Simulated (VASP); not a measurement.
# TaO2 (P4_2/mnm) in VASP: notebook, part 2 of 2

VASP 6.6.1. Earlier steps stand in the parts before.

**3. Single point, PBEsol (strain +0.080 along x and y, +0.080 along z)**

INCAR

```
  PREC = Accurate
  ENCUT = 520
  EDIFF = 1E-6
  ISMEAR = 0
  SIGMA = 0.15
  LREAL = False
  LASPH = True
  NELM = 100
  ALGO = Normal
  ISIF = 2
  LWAVE = False
  LCHARG = False
  GGA = PS
  NBANDS = 32
```

KPOINTS

```
Automatic mesh
0
Gamma
  10 10 16
```

POSCAR

```
TaO2
1.0
    5.3470203588      0.0000000000      0.0000000000
    0.0000000000      5.3470203588      0.0000000000
    0.0000000000      0.0000000000      3.0788900707
Ta O
2 4
Direct
    0.0000000000      0.0000000000      0.5000000000
    0.5000000000      0.5000000000      0.0000000000
    0.7134360094      0.2865639906      0.5000000000
    0.2865639906      0.7134360094      0.5000000000
    0.2134360094      0.2134360094      0.0000000000
    0.7865639906      0.7865639906      0.0000000000
```

Potentials or basis: VASP PAW PBE potentials, release 64 (Ta_pv, O).

Command:

```sh
> cat potpaw_PBE.64/Ta_pv/POTCAR potpaw_PBE.64/O/POTCAR > POTCAR
> mpirun -np 1 vasp_std > vasp.out
```

OUTCAR:

```text
PREC = Accurate
   ENCUT = 520
   EDIFF = 1E-6
   ISMEAR = 0
   LREAL = False
   LASPH = True
   NELM = 100
   ISIF = 2
   GGA = PS

 ion  position               nearest neighbor table
   1  0.000  0.000  0.500-   3 2.17   4 2.17   5 2.23   6 2.23   5 2.23   6 2.23
   2  0.500  0.500  0.000-   5 2.17   6 2.17   3 2.23   4 2.23   3 2.23   4 2.23
   3  0.713  0.287  0.500-   1 2.17   2 2.23   2 2.23
   4  0.287  0.713  0.500-   1 2.17   2 2.23   2 2.23
   5  0.213  0.213  0.000-   2 2.17   1 2.23   1 2.23
   6  0.787  0.787  0.000-   2 2.17   1 2.23   1 2.23

  LATTYP: Found a simple tetragonal cell.
 ALAT       =     5.3470203588
 C/A-ratio  =     0.5758141664

  Lattice vectors:

 A1 = (   5.3470203588,   0.0000000000,   0.0000000000)
 A2 = (   0.0000000000,   5.3470203588,   0.0000000000)
 A3 = (   0.0000000000,   0.0000000000,   3.0788900707)

Analysis of symmetry for initial positions (statically):
=====================================================================
 Subroutine PRICEL returns:
 Original cell was already a primitive cell.

 Routine SETGRP: Setting up the symmetry group for a
 simple tetragonal supercell.

 Subroutine GETGRP returns: Found 16 space group operations
 (whereof  8 operations were pure point group operations)
 out of a pool of 16 trial point group operations.

The static configuration has the point symmetry D_2h.
 The point group associated with its full space group is D_4h.

Analysis of symmetry for dynamics (positions and initial velocities):
=====================================================================
 Subroutine PRICEL returns:
 Original cell was already a primitive cell.

 Routine SETGRP: Setting up the symmetry group for a
 simple tetragonal supercell.

 Subroutine GETGRP returns: Found 16 space group operations
 (whereof  8 operations were pure point group operations)
 out of a pool of 16 trial point group operations.

The dynamic configuration has the point symmetry D_2h.
 The point group associated with its full space group is D_4h.

 Subroutine INISYM returns: Found 16 space group operations
 (whereof  8 operations are pure point group operations),
 and found     1 'primitive' translations

----------------------------------------------------------------------------------------

                                     Primitive cell

  volume of cell :      88.0274

  direct lattice vectors                    reciprocal lattice vectors
     5.347020359  0.000000000  0.000000000     0.187020047  0.000000000  0.000000000
     0.000000000  5.347020359  0.000000000     0.000000000  0.187020047  0.000000000
     0.000000000  0.000000000  3.078890071     0.000000000  0.000000000  0.324792369

  length of vectors
     5.347020359  5.347020359  3.078890071     0.187020047  0.187020047  0.324792369

  position of ions in fractional coordinates (direct lattice)
     0.000000000  0.000000000  0.500000000
     0.500000000  0.500000000  0.000000000
     0.713436009  0.286563991  0.500000000
     0.286563991  0.713436009  0.500000000
     0.213436009  0.213436009  0.000000000
     0.786563991  0.786563991  0.000000000

  ion indices of the primitive-cell ions
   primitive index   ion index
[... 35 lines left out ...]
  0.000000  0.000000  0.000000      1.000000
  0.100000  0.000000  0.000000      4.000000
  0.200000  0.000000  0.000000      4.000000
  0.300000  0.000000  0.000000      4.000000
  0.400000  0.000000  0.000000      4.000000
  0.500000  0.000000  0.000000      2.000000
[... 16 lines left out ...]
  0.100000  0.000000  0.062500      8.000000
  0.200000  0.000000  0.062500      8.000000
 [... further k-points ...]
   k-points           NKPTS =    189   k-points in BZ     NKDIM =    189   number of bands    NBANDS=     32
   number of dos      NEDOS =    301   number of ions     NIONS =      6
   total plane-waves  NPLWV =  38400
   dimension x,y,z NGX =    40 NGY =   40 NGZ =   24
   dimension x,y,z NGXF=    80 NGYF=   80 NGZF=   48
   ions per type =               2   4
   NGX,Y,Z   is equivalent  to a cutoff of  12.44, 12.44, 12.96 a.u.
   NGXF,Y,Z  is equivalent  to a cutoff of  24.87, 24.87, 25.92 a.u.
 SYSTEM =  unknown system
   PREC   = accura    normal or accurate (medium, high low for compatibility)
   ISTART =      0    job   : 0-new  1-cont  2-samecut
   ICHARG =      2    charge: 1-file 2-atom 10-const
   ISPIN  =      1    spin polarized calculation?
   LNONCOLLINEAR =      F non collinear calculations
   LSORBIT =      F    spin-orbit coupling
   LASPH  =      T    aspherical Exc in radial PAW
   ENCUT  =  520.0 eV  38.22 Ry    6.18 a.u.   9.94  9.94  5.72*2*pi/ulx,y,z
   NELM   =    100;   NELMIN=  2; NELMDL= -5     # of ELM steps
   EDIFF  = 0.1E-05   stopping-criterion for ELM
   LREAL  =      F    real-space projection
   EDIFFG = 0.1E-04   stopping-criterion for IOM
   NSW    =      0    number of steps for IOM
   IBRION =     -1    ionic relax: 0-MD 1-quasi-New 2-CG
   NFREE  =      0    steps in history (QN), initial steepest desc. (CG)
   ISIF   =      2    stress and relaxation
   ISYM   =      2    0-nonsym 1-usesym 2-fastsym
   POTIM  = 0.5000    time-step for ionic-motion
   TEBEG  =    0.0;   TEEND  =   0.0 temperature during run
   PSTRESS=    0.0 pullay stress
   NELECT =      46.0000    total number of electrons
   NUPDOWN=      -1.0000    fix difference up-down
   EMIN   =  10.00;   EMAX   =-10.00  energy-range for DOS
   EFERMI =   0.00;   METHOD = LEGACY
   ISMEAR =     0;   SIGMA  =   0.15  broadening in eV -4-tet -1-fermi 0-gaus
   EFERMI_NEDOS =   21; number of points for ismear=-14 and -15
   IALGO  =     38    algorithm
   IMIX   =      4    mixing-type and parameters
     AMIX     =   0.40;   BMIX     =  1.00
     AMIX_MAG =   1.60;   BMIX_MAG =  1.00
  volume/ion in A,a.u.               =      14.67        99.01
  Fermi-wavevector in a.u.,A,eV,Ry     =   1.318626  2.491841 23.657448  1.738773
  Thomas-Fermi vector in A             =   2.448582
   LORBIT       =      0    0 simple, 1 ext, 2 COOP (PROOUT), +10 PAW based schemes
   GGA     = PS    functional components
   LHFCALC =     F    Hartree Fock is set to
   AEXX    =    0.0000 exact exchange contribution
   IVDW    =     0    specifies the selected vdW correction
   LEPSILON=     F    determine dielectric tensor
   LRPA    =     F    only Hartree local field effects (RPA)
 non-spin polarized calculation
 Gauss-broadening in eV      SIGMA  =   0.15
  energy-cutoff  :      520.00
  volume of cell :       88.03
 maximum number of plane-waves:      2396
 NGX is ok and might be reduce to    40
   NGX = 19   NGY = 19   NGZ = 11

 number of electron      45.9999987 magnetization

 Free energy of the ion-electron system (eV)
  ---------------------------------------------------
  ext. energy  EPLUGINS =         0.00000000
  ---------------------------------------------------
  free energy    TOTEN  =       -59.16557321 eV

  energy without entropy =      -59.13220160  energy(sigma->0) =      -59.14888741

 E-fermi :   3.2712     XC(G=0): -10.5450

 val. band max:        3.2669200304   @ k =   0.3000   0.0000   0.1875
 cond. band min:       3.2740258695   @ k =   0.4000   0.3000   0.4375
 fundamental gap:      0.0071058391
 Fermi energy:         3.2712294425

 k-point     1 :       0.0000    0.0000    0.0000
  band No.  band energies     occupation
      1     -33.4015      2.00000
      2     -33.4015      2.00000
      3     -33.1339      2.00000
      4     -33.1339      2.00000
      5     -32.9845      2.00000
      6     -32.9749      2.00000
[... 829 lines left out ...]
     31       7.5980      0.00000
     32       7.6134      0.00000

 [... further k-points ...]

------------------------ aborting loop because EDIFF is reached ----------------------------------------

  FORCE on cell =-STRESS in cart. coord.  units (eV):
  Direction    XX          YY          ZZ          XY          YZ          ZX
  --------------------------------------------------------------------------------------
  -------------------------------------------------------------------------------------
  Total      -20.8686558    -20.8686558    -20.9909226     -0.0000000      0.0000000      0.0000000
  in kB     -379.8281958   -379.8281958   -382.0535600     -0.0000000      0.0000000      0.0000000
  external PRESSURE =    -380.5699839 kB  Pullay stress =       0.0000000 kB

 VOLUME and BASIS-vectors are now :
 -----------------------------------------------------------------------------
  energy-cutoff  :      520.00
  volume of cell :       88.03
      direct lattice vectors                 reciprocal lattice vectors
     5.347020359  0.000000000  0.000000000     0.187020047  0.000000000  0.000000000
     0.000000000  5.347020359  0.000000000     0.000000000  0.187020047  0.000000000
     0.000000000  0.000000000  3.078890071     0.000000000  0.000000000  0.324792369

 POSITION                                       TOTAL-FORCE (eV/Angst)
 -----------------------------------------------------------------------------------
      0.00000      0.00000      1.53945         0.000000     -0.000000     -0.000000
      2.67351      2.67351      0.00000         0.000000     -0.000000     -0.000000
      3.81476      1.53226      1.53945        -0.343782      0.343782      0.000000
      1.53226      3.81476      1.53945         0.343782     -0.343782     -0.000000
      1.14125      1.14125      0.00000        -0.343782     -0.343782     -0.000000
      4.20577      4.20577      0.00000         0.343782      0.343782      0.000000
 -----------------------------------------------------------------------------------
    total drift:                               -0.000000      0.000000     -0.000000

  FREE ENERGIE OF THE ION-ELECTRON SYSTEM (eV)
  ---------------------------------------------------
  free  energy   TOTEN  =       -59.1655732109 eV

  energy  without entropy=      -59.1322016037  energy(sigma->0) =      -59.14888741
```

OSZICAR:

```text
N       E                     dE             d eps       ncg     rms          rms(c)
DAV:   1     0.387075862988E+03    0.38708E+03   -0.25412E+04 12096   0.142E+03
DAV:   2    -0.444119250296E+02   -0.43149E+03   -0.41604E+03 15040   0.396E+02
DAV:   3    -0.693269475477E+02   -0.24915E+02   -0.24580E+02 15056   0.941E+01
DAV:   4    -0.696975918205E+02   -0.37064E+00   -0.36927E+00 14824   0.123E+01
DAV:   5    -0.697044755713E+02   -0.68838E-02   -0.68779E-02 15560   0.136E+00    0.265E+01
DAV:   6    -0.600682125468E+02    0.96363E+01   -0.53683E+01 14400   0.396E+01    0.114E+01
DAV:   7    -0.593577495858E+02    0.71046E+00   -0.48962E+00 14048   0.118E+01    0.732E+00
DAV:   8    -0.592305281862E+02    0.12722E+00   -0.12146E+00 15200   0.775E+00    0.282E+00
DAV:   9    -0.591664659585E+02    0.64062E-01   -0.15619E-01 14240   0.269E+00    0.325E-01
DAV:  10    -0.591662274566E+02    0.23850E-03   -0.16646E-02 15320   0.739E-01    0.200E-01
DAV:  11    -0.591655484323E+02    0.67902E-03   -0.20738E-03 14528   0.262E-01    0.303E-02
DAV:  12    -0.591655756941E+02   -0.27262E-04   -0.15053E-04 14584   0.735E-02    0.272E-02
DAV:  13    -0.591655727236E+02    0.29705E-05   -0.34441E-05 14584   0.301E-02    0.368E-03
DAV:  14    -0.591655732109E+02   -0.48729E-06   -0.11227E-06  8704   0.654E-03
   1 F= -.59165573E+02 E0= -.59148887E+02  d E =-.333716E-01
```

It took 9.6 min on 1 thread of AMD EPYC 7R13, shared host; peak memory 0.47 GiB.

What came out:

* Free energy: -59.1656 eV
* Pressure: -38.1 GPa
* Largest force: 0.486 eV/Å
* Band gap on the k mesh: zero (bands 23 and 24 overlap by 2.09 eV)

Forces on the atoms (eV/Å):
```
Ta   0.000  0.000  0.000
Ta   0.000  0.000  0.000
O   -0.344  0.344  0.000
O    0.344 -0.344  0.000
O   -0.344 -0.344  0.000
O    0.344  0.344  0.000
```

Levels at points of the mesh, in eV from the Fermi level:
| k point | band 21 | band 22 | band 23 | band 24 | band 25 | band 26 |
| --- | --- | --- | --- | --- | --- | --- |
| (0.00, 0.00, 0.00) | -2.98 | -2.46 | -1.35 | -1.13 | 0.34 | 1.21 |
| (0.50, 0.00, 0.00) | -3.02 | -3.02 | -0.65 | -0.65 | 1.66 | 1.66 |
| (0.50, 0.50, 0.00) | -3.29 | -3.29 | -1.26 | -1.26 | 1.25 | 1.25 |
| (0.00, 0.00, 0.50) | -3.56 | -3.56 | 0.84 | 0.84 | 1.15 | 1.15 |
| (0.50, 0.00, 0.50) | -3.25 | -3.25 | -0.36 | -0.36 | 1.59 | 1.59 |
| (0.50, 0.50, 0.50) | -3.06 | -3.06 | 0.49 | 0.49 | 0.87 | 0.87 |

Caveat: the cell differs from its parent crystal (strain +0.080 along x and y, +0.080 along z); the cell stands under tension; the PAW data sets were made with another functional, which shifts forces and pressure a little; spin-orbit coupling is left out, which moves the levels of the heavy elements.
